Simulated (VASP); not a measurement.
# CsAuF3 (Pm-3m) in VASP: a series of runs

Runs on CsAuF3. Level: PBEsol. Tasks: single point.

Program: VASP 6.6.1. These are calculated values, not measurements. Logs are shortened: lines on timing, memory, paths and dates and some standing lists are left out, and cuts for length are marked.

## Step 1: The cell of the first run

Symmetry: Pm-3m, No. 221, cubic system. The conventional cell has a = 4.442 Å, b = 4.442 Å, c = 4.442 Å, α = 90.00°, β = 90.00°, γ = 90.00°. Within 4.1 Å of Cs (site symmetry m-3m) lie 12 F at 3.14 Å and 8 Au at 3.85 Å. Au (site symmetry m-3m) has 6 F at 2.22 Å within 2.9 Å. F (site symmetry 4/mmm) has 2 Au at 2.22 Å within 2.9 Å.

## Step 2: Single point, PBEsol

INCAR

```
SYSTEM = CsAuF3
PREC = Accurate
ENCUT = 520
EDIFF = 1E-7
ISMEAR = -1
SIGMA = 0.1
LREAL = .False.
LASPH = .True.
NELM = 60
ALGO = Normal
ISIF = 2
LWAVE = .False.
LCHARG = .False.
GGA = PS
NBANDS = 28
```

KPOINTS

```
Automatic mesh
0
Gamma
  5 5 5
  0 0 0
```

POSCAR

```
CsAuF3
1.0
    4.4424716120      0.0000000000      0.0000000000
    0.0000000000      4.4424716120      0.0000000000
    0.0000000000      0.0000000000      4.4424716120
Cs Au F
1 1 3
Direct
    0.5000000000      0.5000000000      0.5000000000
    0.0000000000      0.0000000000      0.0000000000
    0.0000000000      0.0000000000      0.5000000000
    0.5000000000      0.0000000000      0.0000000000
    0.0000000000      0.5000000000      0.0000000000
```

Potentials or basis: VASP PAW PBE potentials, release 64 (Cs_sv, Au, F).

Launch:

```sh
$ cat potpaw_PBE.64/Cs_sv/POTCAR potpaw_PBE.64/Au/POTCAR potpaw_PBE.64/F/POTCAR > POTCAR
$ mpirun -np 1 vasp_std > vasp.out
```

OUTCAR:

```text
SYSTEM = CsAuF3
   PREC = Accurate
   ENCUT = 520
   EDIFF = 1E-7
   ISMEAR = -1
   LREAL = .False.
   LASPH = .True.
   NELM = 60
   ISIF = 2
   GGA = PS

 ion  position               nearest neighbor table
   1  0.500  0.500  0.500-
   2  0.000  0.000  0.000-   3 2.22   4 2.22   5 2.22   3 2.22   5 2.22   4 2.22
   3  0.000  0.000  0.500-   2 2.22   2 2.22
   4  0.500  0.000  0.000-   2 2.22   2 2.22
   5  0.000  0.500  0.000-   2 2.22   2 2.22

  LATTYP: Found a simple cubic cell.
 ALAT       =     4.4424716120

  Lattice vectors:

 A1 = (   4.4424716120,   0.0000000000,   0.0000000000)
 A2 = (   0.0000000000,   4.4424716120,   0.0000000000)
 A3 = (   0.0000000000,   0.0000000000,   4.4424716120)

Analysis of symmetry for initial positions (statically):
=====================================================================
 Subroutine PRICEL returns:
 Original cell was already a primitive cell.

 Routine SETGRP: Setting up the symmetry group for a
 simple cubic supercell.

 Subroutine GETGRP returns: Found 48 space group operations
[... 9 lines left out ...]

 Routine SETGRP: Setting up the symmetry group for a
 simple cubic supercell.

 Subroutine GETGRP returns: Found 48 space group operations
[... 11 lines left out ...]
                                     Primitive cell

  volume of cell :      87.6746

  direct lattice vectors                    reciprocal lattice vectors
     4.442471612  0.000000000  0.000000000     0.225099919  0.000000000  0.000000000
     0.000000000  4.442471612  0.000000000     0.000000000  0.225099919  0.000000000
     0.000000000  0.000000000  4.442471612     0.000000000  0.000000000  0.225099919

  length of vectors
     4.442471612  4.442471612  4.442471612     0.225099919  0.225099919  0.225099919

  position of ions in fractional coordinates (direct lattice)
     0.500000000  0.500000000  0.500000000
     0.000000000  0.000000000  0.000000000
     0.000000000  0.000000000  0.500000000
     0.500000000  0.000000000  0.000000000
     0.000000000  0.500000000  0.000000000

  ion indices of the primitive-cell ions
   primitive index   ion index
                 1           1
                 2           2
                 3           3
                 4           4
                 5           5

----------------------------------------------------------------------------------------

 KPOINTS: Automatic mesh

Automatic generation of k-mesh.
 Grid dimensions read from file:
 generate k-points for:    5    5    5

 Generating k-lattice:

  Cartesian coordinates                     Fractional coordinates (reciprocal lattice)
     0.045019984  0.000000000  0.000000000     0.200000000  0.000000000  0.000000000
     0.000000000  0.045019984  0.000000000     0.000000000  0.200000000  0.000000000
     0.000000000  0.000000000  0.045019984     0.000000000  0.000000000  0.200000000

  Length of vectors
     0.045019984  0.045019984  0.045019984

  Shift w.r.t. Gamma in fractional coordinates (k-lattice)
     0.000000000  0.000000000  0.000000000

 Subroutine IBZKPT returns following result:
 ===========================================

 Found     10 irreducible k-points:

 Following reciprocal coordinates:
            Coordinates               Weight
  0.000000  0.000000  0.000000      1.000000
  0.200000  0.000000  0.000000      6.000000
  0.400000  0.000000  0.000000      6.000000
  0.200000  0.200000  0.000000     12.000000
  0.400000  0.200000  0.000000     24.000000
  0.400000  0.400000  0.000000     12.000000
  0.200000  0.200000  0.200000      8.000000
  0.400000  0.200000  0.200000     24.000000
  0.400000  0.400000  0.200000     24.000000
  0.400000  0.400000  0.400000      8.000000
   k-points           NKPTS =     10   k-points in BZ     NKDIM =     10   number of bands    NBANDS=     28
   number of dos      NEDOS =    301   number of ions     NIONS =      5
   total plane-waves  NPLWV =  46656
   dimension x,y,z NGX =    36 NGY =   36 NGZ =   36
   dimension x,y,z NGXF=    72 NGYF=   72 NGZF=   72
   ions per type =               1   1   3
   NGX,Y,Z   is equivalent  to a cutoff of  13.47, 13.47, 13.47 a.u.
   NGXF,Y,Z  is equivalent  to a cutoff of  26.94, 26.94, 26.94 a.u.
 SYSTEM =  CsAuF3
   PREC   = accura    normal or accurate (medium, high low for compatibility)
   ISTART =      0    job   : 0-new  1-cont  2-samecut
   ICHARG =      2    charge: 1-file 2-atom 10-const
   ISPIN  =      1    spin polarized calculation?
   LNONCOLLINEAR =      F non collinear calculations
   LSORBIT =      F    spin-orbit coupling
   LASPH  =      T    aspherical Exc in radial PAW
   ENCUT  =  520.0 eV  38.22 Ry    6.18 a.u.   8.26  8.26  8.26*2*pi/ulx,y,z
   NELM   =     60;   NELMIN=  2; NELMDL= -5     # of ELM steps
   EDIFF  = 0.1E-06   stopping-criterion for ELM
   LREAL  =      F    real-space projection
   EDIFFG = 0.1E-05   stopping-criterion for IOM
   NSW    =      0    number of steps for IOM
   IBRION =     -1    ionic relax: 0-MD 1-quasi-New 2-CG
   NFREE  =      0    steps in history (QN), initial steepest desc. (CG)
   ISIF   =      2    stress and relaxation
   ISYM   =      2    0-nonsym 1-usesym 2-fastsym
   POTIM  = 0.5000    time-step for ionic-motion
   TEBEG  =    0.0;   TEEND  =   0.0 temperature during run
   PSTRESS=    0.0 pullay stress
   NELECT =      41.0000    total number of electrons
   NUPDOWN=      -1.0000    fix difference up-down
   EMIN   =  10.00;   EMAX   =-10.00  energy-range for DOS
   EFERMI =   0.00;   METHOD = LEGACY
   ISMEAR =    -1;   SIGMA  =   0.10  broadening in eV -4-tet -1-fermi 0-gaus
   EFERMI_NEDOS =   21; number of points for ismear=-14 and -15
   IALGO  =     38    algorithm
   IMIX   =      4    mixing-type and parameters
     AMIX     =   0.40;   BMIX     =  1.00
     AMIX_MAG =   1.60;   BMIX_MAG =  1.00
  volume/ion in A,a.u.               =      17.53       118.33
  Fermi-wavevector in a.u.,A,eV,Ry     =   1.270705  2.401285 21.969213  1.614692
  Thomas-Fermi vector in A             =   2.403678
   LORBIT       =      0    0 simple, 1 ext, 2 COOP (PROOUT), +10 PAW based schemes
   GGA     = PS    functional components
   LHFCALC =     F    Hartree Fock is set to
   AEXX    =    0.0000 exact exchange contribution
   IVDW    =     0    specifies the selected vdW correction
   LEPSILON=     F    determine dielectric tensor
   LRPA    =     F    only Hartree local field effects (RPA)
 non-spin polarized calculation
  energy-cutoff  :      520.00
  volume of cell :       87.67
 maximum number of plane-waves:      2373
 NGX is ok and might be reduce to    36
   NGX = 17   NGY = 17   NGZ = 17

 number of electron      40.9999976 magnetization

 Free energy of the ion-electron system (eV)
  ---------------------------------------------------
  ext. energy  EPLUGINS =         0.00000000
  ---------------------------------------------------
  free energy    TOTEN  =       -18.99264528 eV

  energy without entropy =      -18.95568149  energy(sigma->0) =      -18.97416339

 E-fermi :   1.9462     XC(G=0): -10.0126

 val. band max:        1.8879777799   @ k =   0.4000   0.2000   0.2000
 cond. band min:       2.6514206767   @ k =   0.4000   0.4000   0.4000
 fundamental gap:      0.7634428969
 Fermi energy:         1.9461755108

 k-point     1 :       0.0000    0.0000    0.0000
  band No.  band energies     occupation
      1     -20.7641      2.00000
      2     -20.4057      2.00000
      3     -20.4057      2.00000
      4     -17.7796      2.00000
      5      -4.9781      2.00000
      6      -4.9781      2.00000
[... 20 lines left out ...]
     27      10.7622      0.00000
     28      10.7622      0.00000

 k-point     2 :       0.2000    0.0000    0.0000
  band No.  band energies     occupation
      1     -20.7162      2.00000
      2     -20.4074      2.00000
      3     -20.4048      2.00000
      4     -17.7941      2.00000
      5      -5.0072      2.00000
      6      -4.9099      2.00000
[... 20 lines left out ...]
     27      10.4011      0.00000
     28      10.7529      0.00000

 k-point     3 :       0.4000    0.0000    0.0000
  band No.  band energies     occupation
      1     -20.6267      2.00000
      2     -20.4216      2.00000
      3     -20.4033      2.00000
      4     -17.8178      2.00000
      5      -5.1353      2.00000
      6      -4.7850      2.00000
[... 20 lines left out ...]
     27      10.7372      0.00000
     28      11.3405      0.00000

 k-point     4 :       0.2000    0.2000    0.0000
  band No.  band energies     occupation
      1     -20.6720      2.00000
      2     -20.4051      2.00000
      3     -20.4048      2.00000
      4     -17.8049      2.00000
      5      -5.0415      2.00000
      6      -4.9075      2.00000
[... 20 lines left out ...]
     27      10.6052      0.00000
     28      10.7946      0.00000

 k-point     5 :       0.4000    0.2000    0.0000
  band No.  band energies     occupation
      1     -20.5894      2.00000
      2     -20.4146      2.00000
      3     -20.4023      2.00000
      4     -17.8223      2.00000
      5      -5.1356      2.00000
      6      -4.9150      2.00000
[... 20 lines left out ...]
     27      10.7812      0.00000
     28      11.4176      0.00000

 k-point     6 :       0.4000    0.4000    0.0000
  band No.  band energies     occupation
      1     -20.5244      2.00000
      2     -20.4047      2.00000
      3     -20.4027      2.00000
      4     -17.8296      2.00000
      5      -5.1360      2.00000
      6      -5.1033      2.00000
[... 20 lines left out ...]
     27      10.8349      0.00000
     28      11.3041      0.00000

 k-point     7 :       0.2000    0.2000    0.2000
  band No.  band energies     occupation
      1     -20.6300      2.00000
      2     -20.4033      2.00000
      3     -20.4033      2.00000
      4     -17.8111      2.00000
      5      -5.0572      2.00000
      6      -5.0572      2.00000
[... 20 lines left out ...]
     27      10.1115      0.00000
     28      10.7613      0.00000

 k-point     8 :       0.4000    0.2000    0.2000
  band No.  band energies     occupation
      1     -20.5526      2.00000
      2     -20.4090      2.00000
      3     -20.4010      2.00000
      4     -17.8213      2.00000
      5      -5.1851      2.00000
      6      -5.0871      2.00000
[... 20 lines left out ...]
     27      10.8260      0.00000
     28      11.2051      0.00000

 k-point     9 :       0.4000    0.4000    0.2000
  band No.  band energies     occupation
      1     -20.4887      2.00000
      2     -20.4019      2.00000
      3     -20.4009      2.00000
      4     -17.8198      2.00000
      5      -5.2865      2.00000
      6      -5.2693      2.00000
[... 20 lines left out ...]
     27      11.4296      0.00000
     28      11.4727      0.00000

 k-point    10 :       0.4000    0.4000    0.4000
  band No.  band energies     occupation
      1     -20.4288      2.00000
      2     -20.3980      2.00000
      3     -20.3980      2.00000
      4     -17.8037      2.00000
      5      -5.4973      2.00000
      6      -5.4973      2.00000
[... 20 lines left out ...]
     27      11.5387      0.00000
     28      12.1144      0.00000

------------------------ aborting loop because EDIFF is reached ----------------------------------------

  FORCE on cell =-STRESS in cart. coord.  units (eV):
  Direction    XX          YY          ZZ          XY          YZ          ZX
  --------------------------------------------------------------------------------------
  -------------------------------------------------------------------------------------
  Total        0.4693225      0.4693225      0.4693225     -0.0000000     -0.0000000      0.0000000
  in kB        8.5764582      8.5764582      8.5764582     -0.0000000     -0.0000000      0.0000000
  external PRESSURE =       8.5764582 kB  Pullay stress =       0.0000000 kB

 VOLUME and BASIS-vectors are now :
 -----------------------------------------------------------------------------
  energy-cutoff  :      520.00
  volume of cell :       87.67
      direct lattice vectors                 reciprocal lattice vectors
     4.442471612  0.000000000  0.000000000     0.225099919  0.000000000  0.000000000
     0.000000000  4.442471612  0.000000000     0.000000000  0.225099919  0.000000000
     0.000000000  0.000000000  4.442471612     0.000000000  0.000000000  0.225099919

 POSITION                                       TOTAL-FORCE (eV/Angst)
 -----------------------------------------------------------------------------------
      2.22124      2.22124      2.22124         0.000000      0.000000      0.000000
      0.00000      0.00000      0.00000         0.000000      0.000000      0.000000
      0.00000      0.00000      2.22124         0.000000      0.000000      0.000000
      2.22124      0.00000      0.00000         0.000000      0.000000      0.000000
      0.00000      2.22124      0.00000         0.000000      0.000000      0.000000
 -----------------------------------------------------------------------------------
    total drift:                                0.000000      0.000000     -0.000000

  FREE ENERGIE OF THE ION-ELECTRON SYSTEM (eV)
  ---------------------------------------------------
  free  energy   TOTEN  =       -18.9926452813 eV

  energy  without entropy=      -18.9556814904  energy(sigma->0) =      -18.97416339
```

Run time: 29 s. Hardware: 1 thread of Intel Xeon Platinum 8488C (Sapphire Rapids), shared host; peak memory 0.21 GiB.

What came out:

* Free energy: -18.9926 eV
* Pressure: 0.9 GPa

Levels at points of the mesh, in eV from the Fermi level:
| k point | band 17 | band 18 | band 19 | band 20 | band 21 | band 22 | band 23 | band 24 | band 25 | band 26 |
| --- | --- | --- | --- | --- | --- | --- | --- | --- | --- | --- |
| (0.00, 0.00, 0.00) | -2.88 | -2.88 | -2.88 | -2.22 | -2.22 | 1.02 | 5.71 | 5.71 | 7.96 | 8.82 |

Caveat: the PAW data sets were made with another functional, which shifts forces and pressure a little; spin-orbit coupling is left out, which moves the levels of the heavy elements; an odd number of electrons without spin polarisation forces a metal; a magnetic or distorted state may lie lower.

[end of part 1 of 2]
